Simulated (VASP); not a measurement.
# ZrIr2 (Fd-3m) in VASP: single point with r2SCAN

Aim: the single point of ZrIr2 with r2SCAN.

All numbers are computed with VASP 6.6.1; they aren't measurements. Logs are shortened: lines on timing, memory, paths and dates and some standing lists are left out, and cuts for length are marked.

## 1. The cell of the first run

The structure is cubic, space group Fd-3m (No. 227). The conventional cell has a = 7.385 Å, b = 7.385 Å, c = 7.385 Å, α = 90.00°, β = 90.00°, γ = 90.00°. Within 4.0 Å of Zr (site symmetry -43m) lie 12 Ir at 3.06 Å and 4 Zr at 3.20 Å. Ir (site symmetry -3m) has 6 Ir at 2.61 Å and 6 Zr at 3.06 Å within 3.4 Å.

## 2. Single point, r2SCAN

Contents of POSCAR:

```
ZrIr2
1.0
    0.0000000000      3.6923035566      3.6923035566
    3.6923035566      0.0000000000      3.6923035566
    3.6923035566      3.6923035566      0.0000000000
Zr Ir
2 4
Direct
    0.5000000000      0.5000000000      0.5000000000
    0.7500000000      0.7500000000      0.7500000000
    0.1250000000      0.1250000000      0.1250000000
    0.6250000000      0.1250000000      0.1250000000
    0.1250000000      0.1250000000      0.6250000000
    0.1250000000      0.6250000000      0.1250000000
```

Contents of INCAR.step1:

```
SYSTEM = ZrIr2
ALGO     = Normal         ! electronic algorithm
EDIFF    = 1E-5           ! SCF threshold, eV
ENCUT    = 620            ! plane-wave cutoff, eV
GGA      = PE             ! functional
GGA_COMPAT= .FALSE.      
ISMEAR   = 0              ! smearing method
LASPH    = .TRUE.         ! aspherical terms in the spheres
LCHARG   = .FALSE.        ! write CHGCAR
LREAL    = .FALSE.        ! projectors in reciprocal space
LWAVE    = .TRUE.         ! write WAVECAR
NBANDS   = 55             ! bands
NELM     = 120            ! most SCF steps
PREC     = Accurate       ! precision mode
SIGMA    = 0.1            ! smearing width, eV
```

Contents of INCAR.step2:

```
SYSTEM = ZrIr2
ALGO     = Normal         ! electronic algorithm
EDIFF    = 1E-6           ! SCF threshold, eV
ENCUT    = 620            ! plane-wave cutoff, eV
GGA_COMPAT= .FALSE.      
ISIF     = 2              ! what is computed and relaxed
ISMEAR   = 0              ! smearing method
ISTART   = 1            
LASPH    = .TRUE.         ! aspherical terms in the spheres
LCHARG   = .FALSE.        ! write CHGCAR
LMIXTAU  = .TRUE.       
LREAL    = .FALSE.        ! projectors in reciprocal space
LWAVE    = .FALSE.        ! write WAVECAR
METAGGA  = R2SCAN         ! meta-GGA
NBANDS   = 55             ! bands
NELM     = 120            ! most SCF steps
PREC     = Accurate       ! precision mode
SIGMA    = 0.1            ! smearing width, eV
```

Contents of KPOINTS:

```
k-points
0
G
  8 8 8
  0 0 0
```

Potentials or basis: VASP PAW PBE potentials, release 64 (Zr_sv, Ir_sv_GW).

Launch:

```sh
> cat potpaw_PBE.64/Zr_sv/POTCAR potpaw_PBE.64/Ir_sv_GW/POTCAR > POTCAR
> cp INCAR.step1 INCAR
> mpirun -np 1 vasp_std > vasp.out
> cp INCAR.step2 INCAR
> mpirun -np 1 vasp_std > vasp.out
```

OUTCAR:

```text
SYSTEM = ZrIr2
   EDIFF = 1E-6
   ENCUT = 620
   ISIF = 2
   ISMEAR = 0
   ISTART = 1
   LASPH = .TRUE.
   LREAL = .FALSE.
   METAGGA = R2SCAN
   NELM = 120
   PREC = Accurate

 ion  position               nearest neighbor table
   1  0.500  0.500  0.500-   6 3.06   4 3.06   4 3.06   6 3.06   4 3.06   5 3.06   6 3.06   3 3.06
                             3 3.06   5 3.06   5 3.06   3 3.06   2 3.20   2 3.20   2 3.20   2 3.20
   2  0.750  0.750  0.750-   4 3.06   5 3.06   6 3.06   4 3.06   6 3.06   4 3.06   6 3.06   3 3.06
                             5 3.06   3 3.06   5 3.06   3 3.06   1 3.20   1 3.20   1 3.20   1 3.20
   3  0.125  0.125  0.125-   4 2.61   5 2.61   6 2.61   5 2.61   6 2.61   4 2.61   1 3.06   2 3.06
                             1 3.06   2 3.06   1 3.06   2 3.06
   4  0.625  0.125  0.125-   3 2.61   5 2.61   6 2.61   3 2.61   5 2.61   6 2.61   2 3.06   1 3.06
                             1 3.06   2 3.06   2 3.06   1 3.06
   5  0.125  0.125  0.625-   3 2.61   3 2.61   4 2.61   6 2.61   6 2.61   4 2.61   1 3.06   2 3.06
                             1 3.06   2 3.06   1 3.06   2 3.06
   6  0.125  0.625  0.125-   3 2.61   5 2.61   3 2.61   4 2.61   5 2.61   4 2.61   2 3.06   1 3.06
                             2 3.06   2 3.06   1 3.06   1 3.06

  LATTYP: Found a face centered cubic cell.
 ALAT       =     7.3846071132

  Lattice vectors:

 A1 = (   0.0000000000,   3.6923035566,   3.6923035566)
 A2 = (   3.6923035566,   0.0000000000,   3.6923035566)
 A3 = (   3.6923035566,   3.6923035566,   0.0000000000)

Analysis of symmetry for initial positions (statically):
=====================================================================
 Subroutine PRICEL returns:
 Original cell was already a primitive cell.

 Routine SETGRP: Setting up the symmetry group for a
 face centered cubic supercell.

 Subroutine GETGRP returns: Found 48 space group operations
 (whereof 24 operations were pure point group operations)
 out of a pool of 48 trial point group operations.

The static configuration has the point symmetry T_d .
 The point group associated with its full space group is O_h .

Analysis of symmetry for dynamics (positions and initial velocities):
=====================================================================
 Subroutine PRICEL returns:
 Original cell was already a primitive cell.

 Routine SETGRP: Setting up the symmetry group for a
 face centered cubic supercell.

 Subroutine GETGRP returns: Found 48 space group operations
 (whereof 24 operations were pure point group operations)
[... 108 lines left out ...]
   LASPH  =      T    aspherical Exc in radial PAW
   ENCUT  =  620.0 eV  45.57 Ry    6.75 a.u.  10.60 10.60 10.60*2*pi/ulx,y,z
   NELM   =    120;   NELMIN=  2; NELMDL=  0     # of ELM steps
   EDIFF  = 0.1E-05   stopping-criterion for ELM
   LREAL  =      F    real-space projection
   EDIFFG = 0.1E-04   stopping-criterion for IOM
   NSW    =      0    number of steps for IOM
   IBRION =     -1    ionic relax: 0-MD 1-quasi-New 2-CG
   NFREE  =      0    steps in history (QN), initial steepest desc. (CG)
   ISIF   =      2    stress and relaxation
   ISYM   =      2    0-nonsym 1-usesym 2-fastsym
   POTIM  = 0.5000    time-step for ionic-motion
   TEBEG  =    0.0;   TEEND  =   0.0 temperature during run
   PSTRESS=    0.0 pullay stress
   NELECT =      92.0000    total number of electrons
   NUPDOWN=      -1.0000    fix difference up-down
   EMIN   =  10.00;   EMAX   =-10.00  energy-range for DOS
   EFERMI =   0.00;   METHOD = LEGACY
   ISMEAR =     0;   SIGMA  =   0.10  broadening in eV -4-tet -1-fermi 0-gaus
   EFERMI_NEDOS =   21; number of points for ismear=-14 and -15
   IALGO  =     38    algorithm
   IMIX   =      4    mixing-type and parameters
     AMIX     =   0.40;   BMIX     =  1.00
     AMIX_MAG =   1.60;   BMIX_MAG =  1.00
  volume/ion in A,a.u.               =      16.78       113.23
  Fermi-wavevector in a.u.,A,eV,Ry     =   1.588657  3.002126 34.338791  2.523830
  Thomas-Fermi vector in A             =   2.687627
   LORBIT       =      0    0 simple, 1 ext, 2 COOP (PROOUT), +10 PAW based schemes
   METAGGA = R2SCAN    functional components
   LHFCALC =     F    Hartree Fock is set to
   AEXX    =    0.0000 exact exchange contribution
   IVDW    =     0    specifies the selected vdW correction
   LEPSILON=     F    determine dielectric tensor
   LRPA    =     F    only Hartree local field effects (RPA)
 non-spin polarized calculation
 Gauss-broadening in eV      SIGMA  =   0.10
  energy-cutoff  :      620.00
  volume of cell :      100.68
 maximum number of plane-waves:      3582
   NGX = 21   NGY = 21   NGZ = 21

 number of electron      92.0000000 magnetization

 Free energy of the ion-electron system (eV)
  ---------------------------------------------------
  ext. energy  EPLUGINS =         0.00000000
  ---------------------------------------------------
  free energy    TOTEN  =      -261.63160918 eV

  energy without entropy =     -261.59829014  energy(sigma->0) =     -261.61494966

 E-fermi :  11.3610     XC(G=0): -14.2953

 val. band max:       11.3446860132   @ k =  -0.3750   0.3750   0.1250
 cond. band min:      11.3636297948   @ k =  -0.3750   0.1250   0.0000
 fundamental gap:      0.0189437816
 Fermi energy:        11.3610187353

 k-point     1 :       0.0000    0.0000    0.0000
  band No.  band energies     occupation
      1     -83.2303      2.00000
      2     -83.1459      2.00000
      3     -83.1459      2.00000
      4     -83.1459      2.00000
      5     -40.2529      2.00000
      6     -39.8403      2.00000
[... 1381 lines left out ...]
     54      14.0568      0.00000
     55      14.7619      0.00000

 [... further k-points ...]
[... 5 lines left out ...]
  --------------------------------------------------------------------------------------
  -------------------------------------------------------------------------------------
  Total       -0.2757297     -0.2757297     -0.2757297      0.0000000      0.0000000     -0.0000000
  in kB       -4.3880540     -4.3880540     -4.3880540      0.0000000      0.0000000     -0.0000000
  external PRESSURE =      -4.3880540 kB  Pullay stress =       0.0000000 kB

 VOLUME and BASIS-vectors are now :
 -----------------------------------------------------------------------------
  energy-cutoff  :      620.00
  volume of cell :      100.68
      direct lattice vectors                 reciprocal lattice vectors
     0.000000000  3.692303557  3.692303557    -0.135416818  0.135416818  0.135416818
     3.692303557  0.000000000  3.692303557     0.135416818 -0.135416818  0.135416818
     3.692303557  3.692303557  0.000000000     0.135416818  0.135416818 -0.135416818

 POSITION                                       TOTAL-FORCE (eV/Angst)
 -----------------------------------------------------------------------------------
      3.69230      3.69230      3.69230         0.000000     -0.000000      0.000000
      5.53846      5.53846      5.53846        -0.000000      0.000000     -0.000000
      0.92308      0.92308      0.92308        -0.000000      0.000000     -0.000000
      0.92308      2.76923      2.76923        -0.000000      0.000000     -0.000000
      2.76923      2.76923      0.92308         0.000000      0.000000     -0.000000
      2.76923      0.92308      2.76923         0.000000      0.000000     -0.000000
 -----------------------------------------------------------------------------------
    total drift:                                0.000000     -0.000000      0.000000

  FREE ENERGIE OF THE ION-ELECTRON SYSTEM (eV)
  ---------------------------------------------------
  free  energy   TOTEN  =      -261.6316091811 eV

  energy  without entropy=     -261.5982901398  energy(sigma->0) =     -261.61494966
```

Wall time 8.2 min (1 thread of Intel Xeon 6975P-C (Granite Rapids), shared host); peak memory 0.4 GiB.

Results:

| Quantity | Value |
| --- | --- |
| Free energy | -261.6316 eV |
| Pressure | -0.4 GPa |
| Band gap on the k mesh | zero (bands 46 and 47 overlap by 1.27 eV) |

Levels at points of the mesh, in eV from the Fermi level:
```tsv
k point	band 42	band 43	band 44	band 45	band 46	band 47	band 48	band 49	band 50	band 51
(0.00, 0.00, 0.00)	-1.01	-1.01	-1.01	-0.98	-0.98	-0.98	1.04	1.71	1.71	1.71
(0.50, 0.00, 0.00)	-1.22	-1.17	-0.60	-0.60	0.01	0.01	0.48	0.48	0.58	1.86
(0.50, 0.50, 0.00)	-3.21	-1.00	-1.00	-0.92	-0.92	-0.18	-0.18	1.44	1.44	2.48
```

Caveat: the PAW data sets were made with another functional, which shifts forces and pressure a little; spin-orbit coupling is left out, which moves the levels of the heavy elements.
